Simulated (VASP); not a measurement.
# BaGa2H2 (P-3m1) in VASP: further runs

Runs on BaGa2H2. Level: PBEsol. Tasks: single point.

All numbers are computed with VASP 6.6.1; they aren't measurements. Logs are shortened: lines on timing, memory, paths and dates and some standing lists are left out, and cuts for length are marked.

## (1) The cell of the first run

Symmetry: P-3m1, No. 164, trigonal system. Conventional cell: a = 4.429 Å, b = 4.429 Å, c = 4.610 Å, α = 90.00°, β = 90.00°, γ = 120.00°. Ba (site symmetry -3m) has 6 H at 2.60 Å and 12 Ga at 3.35 to 3.54 Å within 3.6 Å. Ga (site symmetry 3m) has 1 H at 1.68 Å within 2.2 Å. H (site symmetry 3m) has 1 Ga at 1.68 Å within 2.2 Å.

## (2) Single point, PBEsol (15.66 Å³/atom)

INCAR

```
SYSTEM = BaGa2H2
PREC = Accurate
ENCUT = 520
EDIFF = 1E-7
ISMEAR = 0
SIGMA = 0.1
LREAL = .False.
LASPH = .True.
NELM = 80
ALGO = Normal
ISIF = 2
LWAVE = .False.
LCHARG = .False.
GGA = PS
NBANDS = 27
```

KPOINTS

```
regular mesh
0
Gamma
  12 12 8
  0 0 0
```

POSCAR

```
BaGa2H2
1.0
    4.4286321737      0.0000000000      0.0000000000
   -2.2143160868      3.8353079665      0.0000000000
    0.0000000000      0.0000000000      4.6096223694
Ba Ga H
1 2 2
Direct
    0.0000000000      0.0000000000      0.0000000000
    0.3333333333      0.6666666667      0.4701378819
    0.6666666667      0.3333333333      0.5298621181
    0.3333333333      0.6666666667      0.1051852512
    0.6666666667      0.3333333333      0.8948147488
```

Potentials or basis: VASP PAW PBE potentials, release 64 (Ba_sv, Ga_d, H).

Launch:

```bash
> cat potpaw_PBE.64/Ba_sv/POTCAR potpaw_PBE.64/Ga_d/POTCAR potpaw_PBE.64/H/POTCAR > POTCAR
> mpirun -np 1 vasp_std > vasp.out
```

OUTCAR:

```text
SYSTEM = BaGa2H2
   PREC = Accurate
   ENCUT = 520
   EDIFF = 1E-7
   ISMEAR = 0
   LREAL = .False.
   LASPH = .True.
   NELM = 80
   ISIF = 2
   GGA = PS

 ion  position               nearest neighbor table
   1  0.000  0.000  0.000-   4 2.60   5 2.60   5 2.60   4 2.60   5 2.60   4 2.60   2 3.35   3 3.35
                             2 3.35   3 3.35   3 3.35   2 3.35   3 3.54   2 3.54   3 3.54   2 3.54
   2  0.333  0.667  0.470-   4 1.68   3 2.57   3 2.57   3 2.57   1 3.35   1 3.35   1 3.35   1 3.54
                             1 3.54   1 3.54
   3  0.667  0.333  0.530-   5 1.68   2 2.57   2 2.57   2 2.57   1 3.35   1 3.35   1 3.35   1 3.54
                             1 3.54   1 3.54
   4  0.333  0.667  0.105-   2 1.68   1 2.60   1 2.60   1 2.60
   5  0.667  0.333  0.895-   3 1.68   1 2.60   1 2.60   1 2.60

  LATTYP: Found a hexagonal cell.
 ALAT       =     4.4286321737
 C/A-ratio  =     1.0408681933

  Lattice vectors:

 A1 = (   4.4286321737,   0.0000000000,   0.0000000000)
 A2 = (  -2.2143160868,   3.8353079665,   0.0000000000)
 A3 = (   0.0000000000,   0.0000000000,   4.6096223694)

Analysis of symmetry for initial positions (statically):
=====================================================================
 Subroutine PRICEL returns:
 Original cell was already a primitive cell.

 Routine SETGRP: Setting up the symmetry group for a
 hexagonal supercell.

 Subroutine GETGRP returns: Found 12 space group operations
 (whereof 12 operations were pure point group operations)
 out of a pool of 24 trial point group operations.

The static configuration has the point symmetry D_3d.

Analysis of symmetry for dynamics (positions and initial velocities):
=====================================================================
 Subroutine PRICEL returns:
 Original cell was already a primitive cell.

 Routine SETGRP: Setting up the symmetry group for a
 hexagonal supercell.

 Subroutine GETGRP returns: Found 12 space group operations
 (whereof 12 operations were pure point group operations)
 out of a pool of 24 trial point group operations.

The dynamic configuration has the point symmetry D_3d.

 Subroutine INISYM returns: Found 12 space group operations
 (whereof 12 operations are pure point group operations),
 and found     1 'primitive' translations

----------------------------------------------------------------------------------------

                                     Primitive cell

  volume of cell :      78.2952

  direct lattice vectors                    reciprocal lattice vectors
     4.428632174  0.000000000  0.000000000     0.225803354  0.130367627  0.000000000
    -2.214316087  3.835307966  0.000000000     0.000000000  0.260735255  0.000000000
     0.000000000  0.000000000  4.609622369     0.000000000  0.000000000  0.216937510

  length of vectors
     4.428632174  4.428632174  4.609622369     0.260735255  0.260735255  0.216937510

  position of ions in fractional coordinates (direct lattice)
     0.000000000  0.000000000  0.000000000
     0.333333333  0.666666667  0.470137882
     0.666666667  0.333333333  0.529862118
     0.333333333  0.666666667  0.105185251
     0.666666667  0.333333333  0.894814749

  ion indices of the primitive-cell ions
   primitive index   ion index
                 1           1
                 2           2
                 3           3
                 4           4
                 5           5

----------------------------------------------------------------------------------------

 KPOINTS: regular mesh

Automatic generation of k-mesh.
 Grid dimensions read from file:
 generate k-points for:   12   12    8

 Generating k-lattice:

  Cartesian coordinates                     Fractional coordinates (reciprocal lattice)
     0.018816946  0.010863969  0.000000000     0.083333333  0.000000000  0.000000000
     0.000000000  0.021727938  0.000000000     0.000000000  0.083333333  0.000000000
     0.000000000  0.000000000  0.027117189     0.000000000  0.000000000  0.125000000

  Length of vectors
     0.021727938  0.021727938  0.027117189

  Shift w.r.t. Gamma in fractional coordinates (k-lattice)
     0.000000000  0.000000000  0.000000000

 Subroutine IBZKPT returns following result:
 ===========================================

 Found    131 irreducible k-points:

 Following reciprocal coordinates:
            Coordinates               Weight
  0.000000  0.000000  0.000000      1.000000
  0.083333  0.000000  0.000000      6.000000
  0.166667  0.000000  0.000000      6.000000
  0.250000  0.000000  0.000000      6.000000
  0.333333 -0.000000  0.000000      6.000000
  0.416667  0.000000  0.000000      6.000000
[... 16 lines left out ...]
  0.166667  0.000000  0.125000      6.000000
  0.000000  0.166667  0.125000      6.000000
 [... further k-points ...]
   k-points           NKPTS =    131   k-points in BZ     NKDIM =    131   number of bands    NBANDS=     27
   number of dos      NEDOS =    301   number of ions     NIONS =      5
   total plane-waves  NPLWV =  46656
   dimension x,y,z NGX =    36 NGY =   36 NGZ =   36
   dimension x,y,z NGXF=    72 NGYF=   72 NGZF=   72
   ions per type =               1   2   2
   NGX,Y,Z   is equivalent  to a cutoff of  13.51, 13.51, 12.98 a.u.
   NGXF,Y,Z  is equivalent  to a cutoff of  27.03, 27.03, 25.97 a.u.
 SYSTEM =  BaGa2H2
   PREC   = accura    normal or accurate (medium, high low for compatibility)
   ISTART =      0    job   : 0-new  1-cont  2-samecut
   ICHARG =      2    charge: 1-file 2-atom 10-const
   ISPIN  =      1    spin polarized calculation?
   LNONCOLLINEAR =      F non collinear calculations
   LSORBIT =      F    spin-orbit coupling
   LASPH  =      T    aspherical Exc in radial PAW
   ENCUT  =  520.0 eV  38.22 Ry    6.18 a.u.   8.23  8.23  8.57*2*pi/ulx,y,z
   NELM   =     80;   NELMIN=  2; NELMDL= -5     # of ELM steps
   EDIFF  = 0.1E-06   stopping-criterion for ELM
   LREAL  =      F    real-space projection
   EDIFFG = 0.1E-05   stopping-criterion for IOM
   NSW    =      0    number of steps for IOM
   IBRION =     -1    ionic relax: 0-MD 1-quasi-New 2-CG
   NFREE  =      0    steps in history (QN), initial steepest desc. (CG)
   ISIF   =      2    stress and relaxation
   ISYM   =      2    0-nonsym 1-usesym 2-fastsym
   POTIM  = 0.5000    time-step for ionic-motion
   TEBEG  =    0.0;   TEEND  =   0.0 temperature during run
   PSTRESS=    0.0 pullay stress
   NELECT =      38.0000    total number of electrons
   NUPDOWN=      -1.0000    fix difference up-down
   EMIN   =  10.00;   EMAX   =-10.00  energy-range for DOS
   EFERMI =   0.00;   METHOD = LEGACY
   ISMEAR =     0;   SIGMA  =   0.10  broadening in eV -4-tet -1-fermi 0-gaus
   EFERMI_NEDOS =   21; number of points for ismear=-14 and -15
   IALGO  =     38    algorithm
   IMIX   =      4    mixing-type and parameters
     AMIX     =   0.40;   BMIX     =  1.00
     AMIX_MAG =   1.60;   BMIX_MAG =  1.00
  volume/ion in A,a.u.               =      15.66       105.67
  Fermi-wavevector in a.u.,A,eV,Ry     =   1.286543  2.431214 22.520265  1.655193
  Thomas-Fermi vector in A             =   2.418611
   LORBIT       =      0    0 simple, 1 ext, 2 COOP (PROOUT), +10 PAW based schemes
   GGA     = PS    functional components
   LHFCALC =     F    Hartree Fock is set to
   AEXX    =    0.0000 exact exchange contribution
   IVDW    =     0    specifies the selected vdW correction
   LEPSILON=     F    determine dielectric tensor
   LRPA    =     F    only Hartree local field effects (RPA)
 non-spin polarized calculation
 Gauss-broadening in eV      SIGMA  =   0.10
  energy-cutoff  :      520.00
  volume of cell :       78.30
 maximum number of plane-waves:      2130
 NGX is ok and might be reduce to    36
   NGX = 17   NGY = 17   NGZ = 17

 number of electron      38.0000020 magnetization

 Free energy of the ion-electron system (eV)
  ---------------------------------------------------
  ext. energy  EPLUGINS =         0.00000000
  ---------------------------------------------------
  free energy    TOTEN  =       -17.73406915 eV

  energy without entropy =      -17.73257102  energy(sigma->0) =      -17.73332009

 E-fermi :   4.0997     XC(G=0): -10.4062

 val. band max:        3.9914184158   @ k =   0.4167   0.0000   0.0000
 cond. band min:       4.1100443863   @ k =   0.0833   0.0000   0.3750
 fundamental gap:      0.1186259704
 Fermi energy:         4.0997477154

 k-point     1 :       0.0000    0.0000    0.0000
  band No.  band energies     occupation
      1     -23.3196      2.00000
      2     -10.6436      2.00000
      3     -10.5060      2.00000
      4     -10.5060      2.00000
      5     -10.5030      2.00000
      6     -10.5030      2.00000
[... 19 lines left out ...]
     26       8.9465      0.00000
     27       8.9597      0.00000

 k-point     2 :       0.0833    0.0000    0.0000
  band No.  band energies     occupation
      1     -23.3163      2.00000
      2     -10.6428      2.00000
      3     -10.5258      2.00000
      4     -10.5246      2.00000
      5     -10.4960      2.00000
      6     -10.4943      2.00000
[... 19 lines left out ...]
     26       8.7935      0.00000
     27       9.4434      0.00000

 k-point     3 :       0.1667    0.0000    0.0000
  band No.  band energies     occupation
      1     -23.3075      2.00000
      2     -10.6407      2.00000
      3     -10.5566      2.00000
      4     -10.5502      2.00000
      5     -10.4975      2.00000
      6     -10.4868      2.00000
[... 19 lines left out ...]
     26       9.3548      0.00000
     27      10.3780      0.00000

 k-point     4 :       0.2500    0.0000    0.0000
  band No.  band energies     occupation
      1     -23.2954      2.00000
      2     -10.6384      2.00000
      3     -10.5876      2.00000
      4     -10.5747      2.00000
      5     -10.5035      2.00000
      6     -10.4811      2.00000
[... 19 lines left out ...]
     26      10.2042      0.00000
     27      10.8724      0.00000
[... 516 lines left out ...]
      4     -10.5244      2.00000
      5     -10.4961      2.00000
      6     -10.4947      2.00000
[... 19 lines left out ...]
     26       9.4945      0.00000
     27       9.4985      0.00000

 k-point    23 :       0.1667    0.0000    0.1250
  band No.  band energies     occupation
      1     -23.3055      2.00000
      2     -10.6377      2.00000
      3     -10.5547      2.00000
      4     -10.5534      2.00000
      5     -10.4973      2.00000
      6     -10.4888      2.00000
[... 19 lines left out ...]
     26       8.9388      0.00000
     27      10.4536      0.00000

 k-point    24 :       0.0000    0.1667    0.1250
  band No.  band energies     occupation
      1     -23.3055      2.00000
      2     -10.6379      2.00000
      3     -10.5593      2.00000
      4     -10.5487      2.00000
      5     -10.4997      2.00000
      6     -10.4864      2.00000
[... 19 lines left out ...]
     26       9.7211      0.00000
     27       9.7442      0.00000

 [... further k-points ...]
[... 5 lines left out ...]
  --------------------------------------------------------------------------------------
  -------------------------------------------------------------------------------------
  Total        1.8347952      1.8347952      1.7480021      0.0000000      0.0000000     -0.0000000
  in kB       37.5459399     37.5459399     35.7698666      0.0000000      0.0000000     -0.0000000
  external PRESSURE =      36.9539155 kB  Pullay stress =       0.0000000 kB

 VOLUME and BASIS-vectors are now :
 -----------------------------------------------------------------------------
  energy-cutoff  :      520.00
  volume of cell :       78.30
      direct lattice vectors                 reciprocal lattice vectors
     4.428632174  0.000000000  0.000000000     0.225803354  0.130367627  0.000000000
    -2.214316087  3.835307966  0.000000000     0.000000000  0.260735255  0.000000000
     0.000000000  0.000000000  4.609622369     0.000000000  0.000000000  0.216937510

 POSITION                                       TOTAL-FORCE (eV/Angst)
 -----------------------------------------------------------------------------------
      0.00000      0.00000      0.00000         0.000000     -0.000000      0.000000
     -0.00000      2.55687      2.16716        -0.000000      0.000000     -0.008666
      2.21432      1.27844      2.44246         0.000000     -0.000000      0.008666
     -0.00000      2.55687      0.48486         0.000000     -0.000000      0.032778
      2.21432      1.27844      4.12476         0.000000     -0.000000     -0.032778
 -----------------------------------------------------------------------------------
    total drift:                                0.000000     -0.000000      0.000000

  FREE ENERGIE OF THE ION-ELECTRON SYSTEM (eV)
  ---------------------------------------------------
  free  energy   TOTEN  =       -17.7340691545 eV

  energy  without entropy=      -17.7325710166  energy(sigma->0) =      -17.73332009
```

It took 2 min on 1 thread of Intel Xeon 6975P-C (Granite Rapids), shared host; peak memory 0.4 GiB.

What came out:

| Item | Value |
| --- | --- |
| Free energy | -17.7341 eV |
| Pressure | 3.7 GPa |
| Largest force | 0.033 eV/Å |
| Band gap on the k mesh | zero (bands 19 and 20 overlap by 0.78 eV) |

Forces on the atoms (eV/Å):
```
Ba   0.000  0.000  0.000
Ga   0.000  0.000 -0.009
Ga   0.000  0.000  0.009
H    0.000  0.000  0.033
H    0.000  0.000 -0.033
```

Stress tensor (GPa, compression positive):
```
3.75 0.00 0.00
0.00 3.75 0.00
0.00 0.00 3.58
```

Caveat: the cell stands under pressure; the PAW data sets were made with another functional, which shifts forces and pressure a little; spin-orbit coupling is left out, which moves the levels of the heavy elements.

## (3) Single point, PBEsol (16.16 Å³/atom)

This run uses another cell than the first one, of 16.16 Å³/atom.

INCAR

```
SYSTEM = BaGa2H2
  PREC = Accurate
  ENCUT = 520
  EDIFF = 1E-7
  ISMEAR = 0
  SIGMA = 0.1
  LREAL = .False.
  LASPH = .True.
  NELM = 100
  ALGO = Normal
  ISIF = 2
  LWAVE = .False.
  LCHARG = .True.
  GGA = PS
  LELF = .True.
  LVHAR = .True.
  NBANDS = 27
```

KPOINTS

```
Automatic mesh
0
Gamma
  12 12 8
  0 0 0
```

POSCAR

```
BaGa2H2
1.0
    4.4563021695      0.0000000000      0.0000000000
   -2.2281510848      3.8592708857      0.0000000000
    0.0000000000      0.0000000000      4.6978504546
Ba Ga H
1 2 2
Direct
    0.0000000000      0.0000000000      0.0000000000
    0.3333333333      0.6666666667      0.4704609112
    0.6666666667      0.3333333333      0.5295390888
    0.3333333333      0.6666666667      0.1118942850
    0.6666666667      0.3333333333      0.8881057150
```

Potentials or basis: VASP PAW PBE potentials, release 64 (Ba_sv, Ga_d, H).

Launch:

```bash
> cat potpaw_PBE.64/Ba_sv/POTCAR potpaw_PBE.64/Ga_d/POTCAR potpaw_PBE.64/H/POTCAR > POTCAR
> mpirun -np 1 vasp_std > vasp.out
```

OUTCAR:

```text
SYSTEM = BaGa2H2
   PREC = Accurate
   ENCUT = 520
   EDIFF = 1E-7
   ISMEAR = 0
   LREAL = .False.
   LASPH = .True.
   NELM = 100
   ISIF = 2
   GGA = PS

 ion  position               nearest neighbor table
   1  0.000  0.000  0.000-   4 2.63   5 2.63   5 2.63   4 2.63   5 2.63   4 2.63   2 3.39   3 3.39
                             2 3.39   3 3.39   3 3.39   2 3.39   3 3.58   2 3.58   3 3.58   2 3.58
   2  0.333  0.667  0.470-   4 1.68   3 2.59   3 2.59   3 2.59   1 3.39   1 3.39   1 3.39   1 3.58
                             1 3.58   1 3.58
   3  0.667  0.333  0.530-   5 1.68   2 2.59   2 2.59   2 2.59   1 3.39   1 3.39   1 3.39   1 3.58
                             1 3.58   1 3.58
   4  0.333  0.667  0.112-   2 1.68   1 2.63   1 2.63   1 2.63
[... 928 lines left out ...]
  Total        1.0038587      1.0038587      0.9715384     -0.0000000      0.0000000      0.0000000
  in kB       19.9069200     19.9069200     19.2659971     -0.0000000      0.0000000      0.0000000
  external PRESSURE =      19.6932791 kB  Pullay stress =       0.0000000 kB

 VOLUME and BASIS-vectors are now :
 -----------------------------------------------------------------------------
  energy-cutoff  :      520.00
  volume of cell :       80.79
      direct lattice vectors                 reciprocal lattice vectors
     4.456302169  0.000000000  0.000000000     0.224401300  0.129558151  0.000000000
    -2.228151085  3.859270886  0.000000000     0.000000000  0.259116302  0.000000000
     0.000000000  0.000000000  4.697850455     0.000000000  0.000000000  0.212863310

 POSITION                                       TOTAL-FORCE (eV/Angst)
 -----------------------------------------------------------------------------------
      0.00000      0.00000      0.00000         0.000000      0.000000      0.000000
     -0.00000      2.57285      2.21016        -0.000000     -0.000000     -0.018134
      2.22815      1.28642      2.48770         0.000000      0.000000      0.018134
     -0.00000      2.57285      0.52566         0.000000      0.000000      0.021976
      2.22815      1.28642      4.17219         0.000000     -0.000000     -0.021976
 -----------------------------------------------------------------------------------
    total drift:                                0.000000     -0.000000     -0.000000

  FREE ENERGIE OF THE ION-ELECTRON SYSTEM (eV)
  ---------------------------------------------------
  free  energy   TOTEN  =       -17.7800305073 eV

  energy  without entropy=      -17.7784741077  energy(sigma->0) =      -17.77925231
```

stdout:

```text
POSCAR found type information on POSCAR BaGaH
 POSCAR found :  3 types and       5 ions
 scaLAPACK will be used
 -----------------------------------------------------------------------------
|                                                                             |
|                                                                             |
|     You enforced a specific xc type in the INCAR file but a different       |
|     I HOPE YOU KNOW WHAT YOU ARE DOING!                                     |
|                                                                             |
 -----------------------------------------------------------------------------

 LDA part: xc-table for (Slater+PW92), standard interpolation
 POSCAR, INCAR and KPOINTS ok, starting setup
 FFT: planning ... GRIDC
 FFT: planning ... GRID_SOFT
 FFT: planning ... GRID
 WAVECAR not read
 entering main loop
```

Run time: 2.3 min. Hardware: 1 thread of Intel Xeon 6975P-C (Granite Rapids), shared host; peak memory 0.41 GiB.

What came out:

```yaml
Free_energy: -17.7800 eV
Pressure: 2.0 GPa
Largest_force: 0.022 eV/Å
Band_gap_on_the_k_mesh: zero (bands 19 and 20 overlap by 0.75 eV)
```

Forces in eV/Å, atoms in the order of the input:
```
Ba   0.000  0.000  0.000
Ga   0.000  0.000 -0.018
Ga   0.000  0.000  0.018
H    0.000  0.000  0.022
H    0.000  0.000 -0.022
```

Levels at points of the mesh, in eV from the Fermi level:
| k point | band 16 | band 17 | band 18 | band 19 | band 20 | band 21 | band 22 | band 23 |
| --- | --- | --- | --- | --- | --- | --- | --- | --- |
| (0.00, 0.00, 0.00) | -4.36 | -3.23 | -0.64 | -0.64 | 0.51 | 3.88 | 3.99 | 3.99 |
| (0.50, 0.00, 0.00) | -6.96 | -3.00 | -1.64 | -0.77 | -0.28 | 2.24 | 3.12 | 3.23 |
| (0.00, 0.00, 0.50) | -6.60 | -2.19 | 0.37 | 0.47 | 0.47 | 1.36 | 1.36 | 2.04 |
| (0.50, 0.00, 0.50) | -5.68 | -4.17 | -3.10 | -1.67 | 2.12 | 4.63 | 5.07 | 5.22 |

Caveat: the PAW data sets were made with another functional, which shifts forces and pressure a little; spin-orbit coupling is left out, which moves the levels of the heavy elements.

The gap in the log of VASP goes by the Fermi energy; the results here count the filled bands.